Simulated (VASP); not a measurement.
# TiClO (Pmmn) in VASP: a series of runs, part 2 of 2

VASP 6.6.1. The steps go on from the part before.

### 3 Relaxation of the atoms, PBEsol+D3(BJ)+U, collinear spin

INCAR

```
PREC = Accurate
ENCUT = 520
EDIFF = 1E-6
ISMEAR = 0
SIGMA = 0.01
LREAL = False
LASPH = True
NELM = 150
ALGO = Normal
ISIF = 2
LWAVE = False
LCHARG = False
ISPIN = 2
MAGMOM = 1 1 0 0 0 0
LORBIT = 11
NUPDOWN = 2.0
LMAXMIX = 4
LDAU = True
LDAUTYPE = 2
LDAUL = 2 -1 -1
LDAUU = 3 0 0
LDAUJ = 0 0 0
LDAUPRINT = 1
GGA = PS
IVDW = 12
IBRION = 2
NSW = 80
EDIFFG = -0.003
KPAR = 4
```

KPOINTS

```
regular mesh
0
Gamma
  8 8 3
```

POSCAR

```
TiClO
1.0
    3.3800000000      0.0000000000      0.0000000000
    0.0000000000      3.7900000000      0.0000000000
    0.0000000000      0.0000000000      8.0300000000
Ti Cl O
2 2 2
Direct
    0.0000000000      0.5000000000      0.1220000000
    0.5000000000      0.0000000000      0.8780000000
    0.5000000000      0.5000000000      0.3200000000
    0.0000000000      0.0000000000      0.6800000000
    0.5000000000      0.5000000000      0.9350000000
    0.0000000000      0.0000000000      0.0650000000
```

Potentials or basis: VASP PAW PBE potentials, release 64 (Ti_sv, Cl, O).

Run with:

```console
$ cat potpaw_PBE.64/Ti_sv/POTCAR potpaw_PBE.64/Cl/POTCAR potpaw_PBE.64/O/POTCAR > POTCAR
$ mpirun -np 4 vasp_std > vasp.out
```

OUTCAR:

```text
PREC = Accurate
   ENCUT = 520
   EDIFF = 1E-6
   ISMEAR = 0
   LREAL = False
   LASPH = True
   NELM = 150
   ISIF = 2
   ISPIN = 2
   LORBIT = 11
   NUPDOWN = 2.0
   GGA = PS
   IVDW = 12
   IBRION = 2
   NSW = 80
   EDIFFG = -0.003
 IVDW          = 12

 ion  position               nearest neighbor table
   1  0.000  0.500  0.122-   6 1.95   6 1.95   5 2.26   5 2.26   3 2.32   3 2.32
   2  0.500  0.000  0.878-   5 1.95   5 1.95   6 2.26   6 2.26   4 2.32   4 2.32
   3  0.500  0.500  0.320-   1 2.32   1 2.32
   4  0.000  0.000  0.680-   2 2.32   2 2.32
   5  0.500  0.500  0.935-   2 1.95   2 1.95   1 2.26   1 2.26
   6  0.000  0.000  0.065-   1 1.95   1 1.95   2 2.26   2 2.26

  LATTYP: Found a simple orthorhombic cell.
 ALAT       =     3.3800000000
 B/A-ratio  =     1.1213017751
 C/A-ratio  =     2.3757396450

  Lattice vectors:

 A1 = (   3.3800000000,   0.0000000000,   0.0000000000)
 A2 = (   0.0000000000,   3.7900000000,   0.0000000000)
 A3 = (   0.0000000000,   0.0000000000,   8.0300000000)

Analysis of symmetry for initial positions (statically):
=====================================================================
 Subroutine PRICEL returns:
 Original cell was already a primitive cell.

 Routine SETGRP: Setting up the symmetry group for a
 simple orthorhombic supercell.

 Subroutine GETGRP returns: Found  8 space group operations
 (whereof  4 operations were pure point group operations)
 out of a pool of  8 trial point group operations.

The static configuration has the point symmetry C_2v.
 The point group associated with its full space group is D_2h.

Analysis of symmetry for dynamics (positions and initial velocities):
=====================================================================
 Subroutine PRICEL returns:
 Original cell was already a primitive cell.

 Routine SETGRP: Setting up the symmetry group for a
 simple orthorhombic supercell.

 Subroutine GETGRP returns: Found  8 space group operations
 (whereof  4 operations were pure point group operations)
 out of a pool of  8 trial point group operations.

The dynamic configuration has the point symmetry C_2v.
 The point group associated with its full space group is D_2h.

Analysis of structural, dynamic, and magnetic symmetry:
=====================================================================
 Subroutine PRICEL returns:
 Original cell was already a primitive cell.

 Routine SETGRP: Setting up the symmetry group for a
 simple orthorhombic supercell.

 Subroutine GETGRP returns: Found  8 space group operations
 (whereof  4 operations were pure point group operations)
 out of a pool of  8 trial point group operations.

The overall configuration has the point symmetry C_2v.
 The point group associated with its full space group is D_2h.

 Subroutine INISYM returns: Found  8 space group operations
 (whereof  4 operations are pure point group operations),
[... 386 lines left out ...]
  0.0000  0.0000  0.7343  0.0000 -0.2609
  0.0000  0.0000  0.0000  0.1420  0.0000
  0.0000  0.0000 -0.2609  0.0000  0.3274

spin component  2

  0.0536  0.0000  0.0000  0.0000  0.0000
  0.0000  0.0719  0.0000  0.0000  0.0000
  0.0000  0.0000  0.0568  0.0000  0.0557
  0.0000  0.0000  0.0000  0.1301  0.0000
  0.0000  0.0000  0.0557  0.0000  0.1473

 occupancies and eigenvectors

  o =  0.0303  v =  0.0000  0.0000  0.0000  0.0000  0.0000  0.0000  0.0000 -0.9028  0.0000  0.4300      0.0000  0.0000  0.0000  0.0000  0.0000  0.0000  0.0000  0.0000  0.0000  0.0000
  o =  0.0536  v =  0.0000  0.0000  0.0000  0.0000  0.0000  1.0000  0.0000  0.0000  0.0000  0.0000      0.0000  0.0000  0.0000  0.0000  0.0000  0.0000  0.0000  0.0000  0.0000  0.0000
  o =  0.0612  v =  1.0000  0.0000  0.0000  0.0000  0.0000  0.0000  0.0000  0.0000  0.0000  0.0000      0.0000  0.0000  0.0000  0.0000  0.0000  0.0000  0.0000  0.0000  0.0000  0.0000
  o =  0.0719  v =  0.0000  0.0000  0.0000  0.0000  0.0000  0.0000  1.0000  0.0000  0.0000  0.0000      0.0000  0.0000  0.0000  0.0000  0.0000  0.0000  0.0000  0.0000  0.0000  0.0000
  o =  0.0847  v =  0.0000  1.0000  0.0000  0.0000  0.0000  0.0000  0.0000  0.0000  0.0000  0.0000      0.0000  0.0000  0.0000  0.0000  0.0000  0.0000  0.0000  0.0000  0.0000  0.0000
  o =  0.1301  v =  0.0000  0.0000  0.0000  0.0000  0.0000  0.0000  0.0000  0.0000 -1.0000  0.0000      0.0000  0.0000  0.0000  0.0000  0.0000  0.0000  0.0000  0.0000  0.0000  0.0000
  o =  0.1420  v =  0.0000  0.0000  0.0000  1.0000  0.0000  0.0000  0.0000  0.0000  0.0000  0.0000      0.0000  0.0000  0.0000  0.0000  0.0000  0.0000  0.0000  0.0000  0.0000  0.0000
  o =  0.1738  v =  0.0000  0.0000  0.0000  0.0000  0.0000  0.0000  0.0000 -0.4300  0.0000 -0.9028      0.0000  0.0000  0.0000  0.0000  0.0000  0.0000  0.0000  0.0000  0.0000  0.0000
  o =  0.2000  v =  0.0000  0.0000 -0.4388  0.0000 -0.8986  0.0000  0.0000  0.0000  0.0000  0.0000      0.0000  0.0000  0.0000  0.0000  0.0000  0.0000  0.0000  0.0000  0.0000  0.0000
  o =  0.8617  v =  0.0000  0.0000 -0.8986  0.0000  0.4388  0.0000  0.0000  0.0000  0.0000  0.0000      0.0000  0.0000  0.0000  0.0000  0.0000  0.0000  0.0000  0.0000  0.0000  0.0000

atom =   2  type =  1  l = 2

 onsite density matrix

spin component  1

  0.0612  0.0000  0.0000  0.0000  0.0000
  0.0000  0.0847  0.0000  0.0000  0.0000
  0.0000  0.0000  0.7343  0.0000 -0.2609
  0.0000  0.0000  0.0000  0.1420  0.0000
  0.0000  0.0000 -0.2609  0.0000  0.3274

spin component  2

  0.0536  0.0000  0.0000  0.0000  0.0000
  0.0000  0.0719  0.0000  0.0000  0.0000
  0.0000  0.0000  0.0568  0.0000  0.0557
  0.0000  0.0000  0.0000  0.1301  0.0000
  0.0000  0.0000  0.0557  0.0000  0.1473

 occupancies and eigenvectors

  o =  0.0303  v =  0.0000  0.0000  0.0000  0.0000  0.0000  0.0000  0.0000 -0.9028  0.0000  0.4300      0.0000  0.0000  0.0000  0.0000  0.0000  0.0000  0.0000  0.0000  0.0000  0.0000
  o =  0.0536  v =  0.0000  0.0000  0.0000  0.0000  0.0000  1.0000  0.0000  0.0000  0.0000  0.0000      0.0000  0.0000  0.0000  0.0000  0.0000  0.0000  0.0000  0.0000  0.0000  0.0000
  o =  0.0612  v =  1.0000  0.0000  0.0000  0.0000  0.0000  0.0000  0.0000  0.0000  0.0000  0.0000      0.0000  0.0000  0.0000  0.0000  0.0000  0.0000  0.0000  0.0000  0.0000  0.0000
  o =  0.0719  v =  0.0000  0.0000  0.0000  0.0000  0.0000  0.0000  1.0000  0.0000  0.0000  0.0000      0.0000  0.0000  0.0000  0.0000  0.0000  0.0000  0.0000  0.0000  0.0000  0.0000
  o =  0.0847  v =  0.0000  1.0000  0.0000  0.0000  0.0000  0.0000  0.0000  0.0000  0.0000  0.0000      0.0000  0.0000  0.0000  0.0000  0.0000  0.0000  0.0000  0.0000  0.0000  0.0000
  o =  0.1301  v =  0.0000  0.0000  0.0000  0.0000  0.0000  0.0000  0.0000  0.0000 -1.0000  0.0000      0.0000  0.0000  0.0000  0.0000  0.0000  0.0000  0.0000  0.0000  0.0000  0.0000
  o =  0.1420  v =  0.0000  0.0000  0.0000  1.0000  0.0000  0.0000  0.0000  0.0000  0.0000  0.0000      0.0000  0.0000  0.0000  0.0000  0.0000  0.0000  0.0000  0.0000  0.0000  0.0000
  o =  0.1738  v =  0.0000  0.0000  0.0000  0.0000  0.0000  0.0000  0.0000 -0.4300  0.0000 -0.9028      0.0000  0.0000  0.0000  0.0000  0.0000  0.0000  0.0000  0.0000  0.0000  0.0000
  o =  0.2000  v =  0.0000  0.0000 -0.4388  0.0000 -0.8986  0.0000  0.0000  0.0000  0.0000  0.0000      0.0000  0.0000  0.0000  0.0000  0.0000  0.0000  0.0000  0.0000  0.0000  0.0000
  o =  0.8617  v =  0.0000  0.0000 -0.8986  0.0000  0.4388  0.0000  0.0000  0.0000  0.0000  0.0000      0.0000  0.0000  0.0000  0.0000  0.0000  0.0000  0.0000  0.0000  0.0000  0.0000

--------------------------------------- Ionic step       13  -------------------------------------------

 number of electron      50.0000011 magnetization       2.0000003

 Free energy of the ion-electron system (eV)
  ---------------------------------------------------
  ext. energy  EPLUGINS =         0.00000000
  ---------------------------------------------------
  free energy    TOTEN  =       -41.70001244 eV

  energy without entropy =      -41.70001244  energy(sigma->0) =      -41.70001244

 E-fermi :   1.9473     XC(G=0):  -9.7659

 val. band max:        4.3099255813   @ k =   0.3750   0.1250   0.0000
 cond. band min:       5.4374756808   @ k =   0.0000   0.0000   0.0000
 fundamental gap:      1.1275500994
 Fermi energy:         4.4571142775

 spin component 1

 k-point     1 :       0.0000    0.0000    0.0000
  band No.  band energies     occupation
      1     -53.6372      1.00000
      2     -53.6030      1.00000
      3     -30.2975      1.00000
      4     -30.1908      1.00000
      5     -29.9037      1.00000
      6     -29.8782      1.00000
[... 1664 lines left out ...]
  FREE ENERGIE OF THE ION-ELECTRON SYSTEM (eV)
  ---------------------------------------------------
  free  energy   TOTEN  =       -42.9573915480 eV

  energy  without entropy=      -42.9573915480  energy(sigma->0) =      -42.95739155

 reached required accuracy - stopping structural energy minimisation

 total charge

# of ion       s       p       d       tot
------------------------------------------
    1        2.175   6.183   1.786  10.145
    2        2.175   6.183   1.786  10.145
    3        1.591   3.534   0.000   5.125
    4        1.591   3.534   0.000   5.125
    5        1.556   3.517   0.000   5.073
    6        1.556   3.517   0.000   5.073
--------------------------------------------------
tot         10.645  26.468   3.572  40.686

 magnetization (x)

# of ion       s       p       d       tot
------------------------------------------
    1        0.008   0.007   0.886   0.900
    2        0.008   0.007   0.886   0.900
    3       -0.000  -0.004   0.000  -0.005
    4       -0.000  -0.004   0.000  -0.005
    5       -0.001  -0.012   0.000  -0.013
    6       -0.001  -0.012   0.000  -0.013
--------------------------------------------------
tot          0.013  -0.019   1.771   1.765
```

It took 5.1 min on 4 MPI ranks of Intel Xeon 6975P-C (Granite Rapids), shared host; peak memory 0.41 GiB.

What came out:

- Free energy: -42.9574 eV
- Energy gained by relaxing: 37.0 meV/atom
- Ionic steps: 13
- Pressure after relaxing: 0.3 GPa
- Net moment: 2.00 μB per cell
- Site moments: Ti +0.90; Cl -0.01; O -0.01 μB
- Valence electrons inside the program's atomic spheres: Ti 10.14; Cl 5.12; O 5.07
- Dispersion energy per atom: -0.210 eV

Stress tensor (GPa, compression positive):
```
 1.06  0.00  0.00
 0.00  1.05  0.00
 0.00  0.00 -1.20
```

Step by step:
| step | energy change (eV) | largest force (eV/Å) | pressure (GPa) |
| --- | --- | --- | --- |
| 1 | 0.0000 | 1.3358 | 3.38 |
| 2 | -0.1559 | 0.5941 | 1.86 |
| 3 | -0.1583 | 0.5772 | 1.99 |
| 4 | -0.1968 | 0.3401 | 1.52 |
| 5 | -0.2207 | 0.0685 | 0.81 |
| 6 | -0.2207 | 0.0696 | 0.83 |
| 7 | -0.2217 | 0.0538 | 0.64 |
| 8 | -0.2222 | 0.0342 | 0.40 |
| 9 | -0.2222 | 0.0364 | 0.37 |
| 10 | -0.2222 | 0.0401 | 0.27 |
| 11 | -0.2223 | 0.0090 | 0.32 |
| 12 | -0.2223 | 0.0042 | 0.31 |
| 13 | -0.2223 | 0.0003 | 0.30 |

Final structure:
```xyz
6
Lattice="3.3800 0.0000 0.0000 0.0000 3.7900 0.0000 0.0000 0.0000 8.0300" Properties=species:S:1:pos:R:3 pbc="T T T"
Ti    0.0000    1.8950    0.9560
Ti    1.6900    0.0000    7.0740
Cl    1.6900    1.8950    2.6750
Cl    0.0000    0.0000    5.3550
O     1.6900    1.8950    7.6093
O     0.0000    0.0000    0.4207
```

Eigenvalues of the final occupation matrices:
| site | spin | trace | eigenvalues |
| --- | --- | --- | --- |
| site 1 d | 1 | 1.35 | 0.06 0.08 0.14 0.20 0.86 |
| site 1 d | 2 | 0.46 | 0.03 0.05 0.07 0.13 0.17 |
| site 2 d | 1 | 1.35 | 0.06 0.08 0.14 0.20 0.86 |
| site 2 d | 2 | 0.46 | 0.03 0.05 0.07 0.13 0.17 |

Caveat: the PAW data sets were made with another functional, which shifts forces and pressure a little; the total moment is fixed, so each spin has its own Fermi level and the state may be an excited one.
